How closely must a Raman spectrum match before a sample may be called bulk MoS₂, and can a calculation supply the reference? The papers compared here measured nanotubes, a battery electrode, a cleaved crystal and a thick exfoliated flake.

| quantity | paper | description | value | conditions | method and sample |
| --- | --- | --- | --- | --- | --- |
| A1g mode, out-of-plane S vibration (cm⁻¹) | [1] | A1g | 409 | – | micro-Raman, 532 nm; multiwall nanotubes from sulfurised Mo6S4I6 nanowires |
|  | [2] | A1g out-of-plane mode | 410.2 | – | Raman spectroscopy; multilayer MoS2 in slurry-coated electrode on Mo foil |
|  | [3] | A1g (out-of-plane) | 408 | room temperature | confocal Raman, 532 nm excitation; commercial synthetic bulk crystal, cleaved, ambient conditions |
|  | [4] | A1g, thick multilayer flake | 409 | – | Raman microscopy; thick exfoliated flake on SiO2/Si before etching |
|  | [4], nominal | rough position of the intrinsic A1g peak of MoS2 | ≈400 | – |  |
| Upper E2g mode (E1_2g), in-plane Mo–S vibration (cm⁻¹) | [1] | E2g | 384 | – | micro-Raman, 532 nm; multiwall nanotubes from sulfurised Mo6S4I6 nanowires |
|  | [2] | E1_2g in-plane mode | 384.6 | – | Raman spectroscopy; multilayer MoS2 in slurry-coated electrode on Mo foil |
|  | [3] | E1_2g (in-plane) | 383 | room temperature | confocal Raman, 532 nm excitation; commercial synthetic bulk crystal, cleaved, ambient conditions |
|  | [4] | E1_2g, thick multilayer flake | 384 | – | Raman microscopy; thick exfoliated flake on SiO2/Si before etching |
|  | [4], nominal | rough position of the intrinsic E1_2g peak of MoS2 | ≈380 | – |  |
| E1g mode, in-plane S vibration (cm⁻¹) | [1] | E1g | 287 | – | micro-Raman, 532 nm; multiwall nanotubes from sulfurised Mo6S4I6 nanowires |

The firm values span 2.2 cm⁻¹ for A1g and 1.6 cm⁻¹ for the upper E2g mode, little more than the 1.5 cm⁻¹ resolution given in [1]. Both lines follow the same order: [3] lowest, [2] highest, [1] and [4] together between them. Their separation stays at 25 to 25.6 cm⁻¹. Small offsets between wavenumber scales would produce this pattern, though that is a conjecture. Unequal heating would too, but [1] and [3] kept the laser power low to avoid it.

Other causes fit less well. Thinning changes the separation, which [4] finds reduced to 19 cm⁻¹ in a monolayer. Above about five layers, according to work cited there, it stays nearly constant, so it cannot tell a thick flake from a bulk crystal. The tubes of [1] have walls typically under 10 nm thick, are full of defects and show broadened lines, yet they give the same positions as the flake of [4]. The electrode of [2] also contains binder, carbon and, judging by photoemission on cycled electrodes, possibly some molybdenum oxide, none of which should shift the lines much. The crystal of [3] is n-doped, but electrons should lower mainly A1g, and there E2g is low as well.

The rough pair ≈400 and ≈380 cm⁻¹ in [4] is tied to no sample, and its separation suits a thinned layer better than a thick one. It is no target for the bulk. The fair target is the whole firm range, moved upwards by an unknown amount, because anharmonicity and temperature normally lower such modes and the calculation contains neither. For E1g there is only the weak line of [1], forbidden in backscattering on the basal plane and visible, according to that paper, through the tube geometry.

Two levels were run with VASP on the ideal 2H crystal, each in its own relaxed cell. PBE+D3(BJ) adds to a gradient-corrected functional the attraction that holds the layers together. The meta-GGA r2SCAN is expected to describe the bonds within a layer well, but without a dispersion term it should leave the layers too far apart. Phonon runs with LDA, PBE and rev-vdW-DF2 did not finish in time, so the effect of the dispersion term cannot be isolated.

| quantity | measured range | PBE+D3(BJ): value, place | r2SCAN: value, place |
| --- | --- | --- | --- |
| A1g mode, out-of-plane S vibration (cm⁻¹) | 408 to 410.2 | 410.3, +0.1 (0.0 %) | 410.6, +0.4 (+0.1 %) |
| Upper E2g mode (E1_2g), in-plane Mo–S vibration (cm⁻¹) | 383 to 384.6 | 380.0, −3.0 (−0.8 %) | 381.8, −1.2 (−0.3 %) |
| E1g mode, in-plane S vibration (cm⁻¹) | 287 | 284.4, −2.6 (−0.9 %) | 284.0, −3.0 (−1.1 %) |

Range: measured and cited values, without nominal or rough ones where firmer ones exist. Place: inside the range, or computed less its nearer end; for a wide or divided range, computed less its lower / upper end.

Settings of the self-consistent runs (cutoff, k mesh or basis, occupations): all levels: 600 eV, 12×12×3, gaussian 0.03 eV.

For A1g both levels sit at the upper edge of the range, and the excess means nothing. For E2g, PBE+D3(BJ) falls short by more than the spread, while the shortfall of r2SCAN from the lower edge is within the resolution given in [1]. The upward shift of the target would deepen both deficits. The 1.8 cm⁻¹ between the two levels barely exceeds the measured spread, which is too little to rank them. Both are about 3 cm⁻¹ low for E1g. The exact match of PBE+D3(BJ) with the rough ≈380 cm⁻¹ is no success, since the companion value would put its A1g mode 10 cm⁻¹ too high.

The separation of A1g and E2g is a sharper test, because a scale offset cancels, and so does whatever part of the anharmonic shift the two modes share; the rest of that shift was not computed. It comes out at 30.3 cm⁻¹ with PBE+D3(BJ) and 28.8 cm⁻¹ with r2SCAN, above every firm measurement. Neither calculation can therefore replace a measured bulk reference.

Blending of lines does not explain the low in-plane modes. The infrared E1u mode lies within 0.3 cm⁻¹ of E2g at both levels. Its longitudinal partner, available only for PBE+D3(BJ) because r2SCAN has no linear-response run, takes its Born charges from a separate run on a 15×15×3 mesh and is 2.4 cm⁻¹ above E2g, but disorder would be needed to make it visible, and the calculations fall short of the cleaved crystal of [3] too. Near E1g the silent E2u mode lies lower, so mixing it in would pull the measured line down, not up.

Nor does the in-plane axis account for the E2g deficit of PBE+D3(BJ). Its in-plane constant, 3.149 Å, is shorter than the 3.169 Å of the deposited start cell and equal, within rounding, to the 3.15 Å found in [3] by tunnelling microscopy at 77 K. A longer axis would soften the mode further. That PBE makes these in-plane motions too soft is plausible but not shown here. For r2SCAN, whose axis is 3.185 Å, the cell may well contribute.

The r2SCAN run shows where the numbers are read. `METAGGA = R2SCAN` appears without any dispersion setting, and `IBRION = 6` in the second step requests the finite displacements.

The input:

```
=== INCAR.step1 ===
  PREC = Accurate
  ENCUT = 600
  EDIFF = 1E-8
  ISMEAR = 0
  SIGMA = 0.03
  LREAL = False
  LASPH = True
  NELM = 80
  ALGO = Normal
  ISIF = 3
  LWAVE = False
  LCHARG = False
  METAGGA = R2SCAN
  LMIXTAU = True
  KPAR = 2
  IBRION = 2
  NSW = 40
  EDIFFG = -0.002
=== INCAR.step2 ===
  PREC = Accurate
  ENCUT = 600
  EDIFF = 1E-8
  ISMEAR = 0
  SIGMA = 0.03
  LREAL = False
  LASPH = True
  NELM = 80
  ALGO = Normal
  ISIF = 2
  LWAVE = False
  LCHARG = False
  METAGGA = R2SCAN
  LMIXTAU = True
  KPAR = 2
  IBRION = 6
  NFREE = 2
  POTIM = 0.015
  NSW = 1
=== KPOINTS ===
Automatic mesh
0
Gamma
  12 12 3
=== POSCAR at the start ===
MoS2
1.0
    3.1853172828      0.0000000000      0.0000000000
   -1.5926586414      2.7585656860      0.0000000000
    0.0000000000      0.0000000000     12.9642686655
  Mo              S
     2     4
Direct
     0.3333333332999970    0.6666666667000030    0.2500000000000000
     0.6666666667000030    0.3333333332999970    0.7500000000000000
     0.3333333332999970    0.6666666667000030    0.6302507160050510
     0.6666666667000030    0.3333333332999970    0.1302507160050510
     0.3333333332999970    0.6666666667000030    0.8697492839949490
     0.6666666667000030    0.3333333332999970    0.3697492839949490
=== PAW datasets ===
Mo_sv S (PBE set)
[the cell comes from an earlier relaxation]
```

Launched with:

```
cp INCAR.step1 INCAR
mpirun -np 2 vasp_std > vasp.out
cp CONTCAR POSCAR
cp INCAR.step2 INCAR
mpirun -np 2 vasp_std > vasp.out
```

What it prints ([...] marks what is left out):

```
--- OSZICAR ---
[last line of the first step]
   1 F= -.90083331E+02 E0= -.90083331E+02  d E =-.900833E+02
--- OUTCAR ---
 The point group associated with its full space group is D_6h.
 Subroutine INISYM returns: Found 24 space group operations
 Found     38 irreducible k-points:
[...]
   1 f  =   14.086029 THz    88.505133 2PiTHz  469.859367 cm-1    58.255111 meV
   2 f  =   14.032873 THz    88.171140 2PiTHz  468.086251 cm-1    58.035272 meV
   3 f  =   12.309793 THz    77.344713 2PiTHz  410.610509 cm-1    50.909192 meV
   4 f  =   12.245749 THz    76.942312 2PiTHz  408.474229 cm-1    50.644327 meV
   5 f  =   11.445411 THz    71.913638 2PiTHz  381.777817 cm-1    47.334395 meV
   6 f  =   11.445411 THz    71.913638 2PiTHz  381.777817 cm-1    47.334395 meV
   7 f  =   11.443230 THz    71.899937 2PiTHz  381.705079 cm-1    47.325377 meV
   8 f  =   11.443230 THz    71.899937 2PiTHz  381.705079 cm-1    47.325377 meV
   9 f  =    8.512706 THz    53.486912 2PiTHz  283.953321 cm-1    35.205709 meV
  10 f  =    8.512706 THz    53.486912 2PiTHz  283.953321 cm-1    35.205709 meV
  11 f  =    8.478921 THz    53.274634 2PiTHz  282.826374 cm-1    35.065985 meV
  12 f  =    8.478921 THz    53.274634 2PiTHz  282.826374 cm-1    35.065985 meV
  13 f  =    1.043807 THz     6.558431 2PiTHz   34.817644 cm-1     4.316836 meV
  14 f  =    0.645902 THz     4.058320 2PiTHz   21.544962 cm-1     2.671234 meV
  15 f  =    0.645902 THz     4.058320 2PiTHz   21.544962 cm-1     2.671234 meV
  16 f/i=    0.000053 THz     0.000331 2PiTHz    0.001757 cm-1     0.000218 meV
  17 f/i=    0.000053 THz     0.000331 2PiTHz    0.001757 cm-1     0.000218 meV
  18 f/i=    0.000332 THz     0.002084 2PiTHz    0.011063 cm-1     0.001372 meV
```

The run used 1.5 h of wall time (3.1 h of CPU time) on 2 MPI ranks of Intel Xeon 6975P-C (Granite Rapids), shared host; peak memory 1.3 GiB.

Line 3 of the frequency list is A1g, lines 5 and 6 are E2g, and lines 9 and 10 are E1g. E1u follows E2g by less than 0.1 cm⁻¹, so the labels had to come from the eigenvectors. The three acoustic modes are zero to about 0.01 cm⁻¹.

The agreement on A1g hides a disagreement about the crystal. Against the start cell, the c axis is 1.9 % short with PBE+D3(BJ) and 5.2 % long with r2SCAN. The layer spacings are 6.044 and 6.482 Å. Diffraction in [2] gives 6.22 Å, or 6.32 Å after cycling, beside a general figure of 6.3 Å; all lie between the two. The 6.5 Å step seen by tunnelling microscopy in [3] would favour r2SCAN, but a step height also depends on the calibration of the scanner and on the electronic contrast.

In the A1g mode the sulfur planes facing each other across the gap move in opposite directions, so the gap is squeezed and stretched. In its silent partner B2u they move together, and the gap hardly changes. The partner therefore reflects mainly the stiffness of the single layer, and the distance between the two modes reflects the coupling between layers. PBE+D3(BJ) puts B2u at 401.4 cm⁻¹, 8.9 below A1g; r2SCAN puts it at 408.5 cm⁻¹, only 2.1 below. One level thus combines a softer layer with strong coupling, the other a stiffer layer with weak coupling, and both arrive at nearly the same Raman line. The modes in which whole layers move against each other confirm the difference in coupling: the sliding mode lies at 35.9 cm⁻¹ with PBE+D3(BJ) and 21.5 cm⁻¹ with r2SCAN, the mode that opens and closes the gap at 62.6 and 34.8 cm⁻¹. The position of A1g alone cannot tell these two pictures apart.

Papers:

[1] "The MoS2 Nanotubes with Defect-Controlled Electric Properties" (2010, doi:10.1007/s11671-010-9765-0)  
[2] "Molybdenum dichalcogenide cathodes for aluminium-ion batteries" (2019, arXiv:1912.10607)  
[3] "Defects, band bending and ionization rings in MoS2" (2023, arXiv:2307.09046)  
[4] "An innovative way of etching MoS2: Characterization and mechanistic investigation" (2013, arXiv:1303.0113)
